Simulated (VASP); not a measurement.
# How number of MPI ranks and SCF solver change a VASP run on CaB6, part 3 of 3

Aim: find what the number of MPI ranks and SCF solver change for CaB6, and what they cost. The series runs use PBE. The start is a cell from a database of measured crystal structures.

VASP 6.6.1; PBE; plane waves and PAW (Ca_sv, B).

So far. Step 10 (SCF solver: ALGO = All): Against the first of the series the energy stays within 0.01 meV an atom; the pressure moves by -0.01 GPa, after 25 cycles in 5 s. Step 12 (SCF solver: AMIX = 0.1, BMIX = 0.01): Against the first of the series the energy stays within 0.01 meV an atom and the pressure within 0.01 GPa, after 18 cycles in 3.8 s.

The database entry behind the starting cell differs from later determinations by our own check (0.1 to 0.3 % short, old inner coordinate), so it need not match the best structure at ambient conditions.

### 13. SCF solver: AMIX = 0.8

INCAR

```
SYSTEM = CaB6
PREC = Accurate
ENCUT = 420
EDIFF = 1E-06
NELM = 100
ISMEAR = -1
SIGMA = 0.05
LREAL = .FALSE.
ALGO = Normal
GGA = PE
NBANDS = 21
LORBIT = 11
LWAVE = .FALSE.
LCHARG = .FALSE.
KPAR = 8
ISIF = 2
AMIX = 0.8
```

POSCAR

```
CaB6
1.0
    4.1450000000      0.0000000000      0.0000000000
    0.0000000000      4.1450000000      0.0000000000
    0.0000000000      0.0000000000      4.1450000000
Ca B
1 6
Direct
    0.5000000000      0.5000000000      0.5000000000
    0.0000000000      0.0000000000      0.2930000000
    0.0000000000      0.0000000000      0.7070000000
    0.2930000000      0.0000000000      0.0000000000
    0.7070000000      0.0000000000      0.0000000000
    0.0000000000      0.2930000000      0.0000000000
    0.0000000000      0.7070000000      0.0000000000
```

KPOINTS

```
Automatic mesh
0
Gamma
7 7 7
0 0 0
```

The projector-augmented-wave data sets are Ca_sv and B (PBE family, release 64).

Run with:

```console
mpirun -np 8 vasp_std
```

The program printed:

```text
[... set-up lines as in an earlier step ...]
 entering main loop
       N       E                     dE             d eps       ncg     rms          rms(c)
[... 5 cycles as in an earlier step ...]
DAV:   6    -0.449610478144E+02    0.56533E+01   -0.29239E+01  1187   0.290E+01    0.363E+00
DAV:   7    -0.449269445719E+02    0.34103E-01   -0.51037E+00  1089   0.135E+01    0.192E+00
DAV:   8    -0.449152214070E+02    0.11723E-01   -0.21781E-01  1143   0.302E+00    0.795E-01
DAV:   9    -0.449156919722E+02   -0.47057E-03   -0.15226E-02  1200   0.817E-01    0.271E-01
DAV:  10    -0.449160782076E+02   -0.38624E-03   -0.10715E-03  1269   0.205E-01    0.447E-02
DAV:  11    -0.449161391165E+02   -0.60909E-04   -0.17867E-04  1516   0.682E-02    0.128E-02
DAV:  12    -0.449161459201E+02   -0.68036E-05   -0.69595E-06  1032   0.178E-02    0.533E-03
DAV:  13    -0.449161477748E+02   -0.18547E-05   -0.41213E-06  1305   0.852E-03    0.265E-03
DAV:  14    -0.449161475504E+02    0.22437E-06   -0.20785E-07   704   0.276E-03
   1 F= -.44916148E+02 E0= -.44915805E+02  d E =-.684861E-03
```

It took 3.2 s on 8 MPI ranks of AMD EPYC 9R45, shared host; peak memory 1.2 GiB.

OUTCAR, selected parts (step 13):

```text
  Total        1.0969241      1.0969241      1.0969241     -0.0000000     -0.0000000      0.0000000
  in kB       24.6782049     24.6782049     24.6782049     -0.0000000     -0.0000000      0.0000000
  external PRESSURE =      24.6782049 kB  Pullay stress =       0.0000000 kB

 POSITION                                       TOTAL-FORCE (eV/Angst)
 -----------------------------------------------------------------------------------
      2.07250      2.07250      2.07250         0.000000      0.000000      0.000000
      0.00000      0.00000      1.21448         0.000000      0.000000      1.399575
      0.00000      0.00000      2.93052        -0.000000      0.000000     -1.399575
      1.21448      0.00000      0.00000         1.399575      0.000000     -0.000000
      2.93052      0.00000      0.00000        -1.399575      0.000000     -0.000000
      0.00000      1.21448      0.00000         0.000000      1.399575      0.000000
      0.00000      2.93052      0.00000        -0.000000     -1.399575     -0.000000
 -----------------------------------------------------------------------------------
    total drift:                                0.000000      0.000000      0.000000

  FREE ENERGIE OF THE ION-ELECTRON SYSTEM (eV)
  ---------------------------------------------------
  free  energy   TOTEN  =       -44.9161475504 eV

  energy  without entropy=      -44.9154626898  energy(sigma->0) =      -44.91580512

[... 2 parts as in an earlier step ...]

[... 1 further part left out ...]
[key lines of the parts left out:]
E-fermi :   4.6172
```

Against the first of the series the energy stays within 0.01 meV an atom; the pressure moves by +0.01 GPa, after 14 cycles in 3.2 s.

### 14. SCF solver: IMIX = 1, AMIX = 0.2

INCAR, as its differences from that of step 13:

```diff
@@ -16,2 +16,3 @@
 ISIF = 2
-AMIX = 0.8
+IMIX = 1
+AMIX = 0.2
```

POSCAR is that of step 13.

KPOINTS is that of step 13.

Run with:

```console
mpirun -np 8 vasp_std
```

The program printed:

```text
[... set-up lines as in an earlier step ...]
 entering main loop
       N       E                     dE             d eps       ncg     rms          rms(c)
[... 5 cycles as in an earlier step ...]
DAV:   6    -0.476686764122E+02    0.29457E+01   -0.16774E+00  1126   0.698E+00    0.779E+00
DAV:   7    -0.462263484336E+02    0.14423E+01   -0.12109E+00  1193   0.521E+00    0.582E+00
DAV:   8    -0.455446707561E+02    0.68168E+00   -0.51330E-01  1150   0.347E+00    0.441E+00
DAV:   9    -0.452193786295E+02    0.32529E+00   -0.22165E-01  1155   0.227E+00    0.337E+00
[...]
DAV:  34    -0.449161434055E+02   -0.18249E-05   -0.37250E-07   670   0.415E-03    0.113E-02
DAV:  35    -0.449161446708E+02   -0.12652E-05   -0.26708E-07   587   0.349E-03    0.913E-03
DAV:  36    -0.449161455377E+02   -0.86693E-06   -0.19899E-07   547   0.298E-03
   1 F= -.44916146E+02 E0= -.44915802E+02  d E =-.687109E-03
```

Wall time 6.6 s (8 MPI ranks); peak memory 1.1 GiB; 46 s of CPU time.

Parts of OUTCAR (step 14):

```text
  Total        1.0987767      1.0987767      1.0987767      0.0000000      0.0000000     -0.0000000
  in kB       24.7198842     24.7198842     24.7198842      0.0000000      0.0000000     -0.0000000
  external PRESSURE =      24.7198842 kB  Pullay stress =       0.0000000 kB

 POSITION                                       TOTAL-FORCE (eV/Angst)
 -----------------------------------------------------------------------------------
      2.07250      2.07250      2.07250        -0.000000      0.000000     -0.000000
      0.00000      0.00000      1.21448        -0.000000      0.000000      1.399734
      0.00000      0.00000      2.93052        -0.000000      0.000000     -1.399734
      1.21448      0.00000      0.00000         1.399734      0.000000     -0.000000
      2.93052      0.00000      0.00000        -1.399734      0.000000     -0.000000
      0.00000      1.21448      0.00000        -0.000000      1.399734     -0.000000
      0.00000      2.93052      0.00000        -0.000000     -1.399734     -0.000000
 -----------------------------------------------------------------------------------
    total drift:                                0.000000      0.000000      0.000000

  FREE ENERGIE OF THE ION-ELECTRON SYSTEM (eV)
  ---------------------------------------------------
  free  energy   TOTEN  =       -44.9161455377 eV

  energy  without entropy=      -44.9154584290  energy(sigma->0) =      -44.91580198

[... 2 parts as in an earlier step ...]

[... 1 further part left out ...]
[key lines of the parts left out:]
E-fermi :   4.6165
```

Against the first of the series the energy stays within 0.01 meV an atom; the pressure moves by +0.01 GPa, after 36 cycles in 6.6 s.

### 15. The SCF solver series as a table

This step: convergence of PBE results with the solver; plane waves and PAW (VASP 6.6.1).

No new run; the numbers come from the runs before.

Differences are taken from the run with ALGO = Normal. Results of the series, by row:

```
                setting         status  energy less the reference (meV/atom)  pressure (GPa)  largest force difference (meV/Å)  gap (eV)  SCF cycles  wall time (s)
          ALGO = Normal      converged                                     0           2.463                                 0    0.3053          15            3.4
            ALGO = Fast      converged                               2.59e-4           2.458                             0.565     0.305          20            4.4
        ALGO = VeryFast      converged                              -1.03e-4           2.464                             0.126    0.3055          30            5.8
             ALGO = All      converged                               2.71e-4           2.457                             0.714    0.3052          25              5
          ALGO = Damped  not_converged                                     -               -                                 -         -           -             11
AMIX = 0.1, BMIX = 0.01      converged                              -3.14e-5           2.463                             0.335    0.3053          18            3.8
             AMIX = 0.8      converged                              -2.86e-5           2.468                             0.343    0.3051          14            3.2
   IMIX = 1, AMIX = 0.2      converged                               4.20e-4           2.472                             0.502    0.3047          36            6.6
```

### 16. What came out

```yaml
wall_time_from_fewest_to_most_ranks: 11 s to 3.4 s
fewest_scf_cycles: AMIX = 0.8 (14)
most_scf_cycles_among_converged_runs: IMIX = 1, AMIX = 0.2 (36)
spread_of_the_pressure_over_the_scf_solver: 0.0154 GPa
spread_of_the_energy_over_the_scf_solver: 5.2e-4 meV/atom
```

On 8 ranks the run uses the cores at 41 % of the efficiency of 1. All SCF solvers that converged agree within 0.05 meV an atom. No setting beats the 3.4 s of ALGO = Normal by a fifth or more; the slowest converged run is IMIX = 1, AMIX = 0.2, at 6.6 s. On a shared host such times are rough. Going from 1 ranks to 8 ranks shortens the run by a factor of 3.3; on a shared host such times are rough. ALGO = Damped did not converge.

[Lines on the potential files, build, host, timing and source positions are cut from VASP's logs without a mark.]

[Logs are printed without paths, hosts, clocks, repeated set-up lines and the standing remarks that a program may print on its own settings, such as how far it seeks lower states.]

[Hosts, paths, dates, database ids (printed as entryN), source tags and the programs' standing remarks are cut or masked in the printed files.]

[A measured line is paired with the nearest computed mode of its activity, which favours agreement.]

[In band tables of VASP the shares of atoms and orbitals are scaled to a sum of 1 inside the atoms' spheres.]
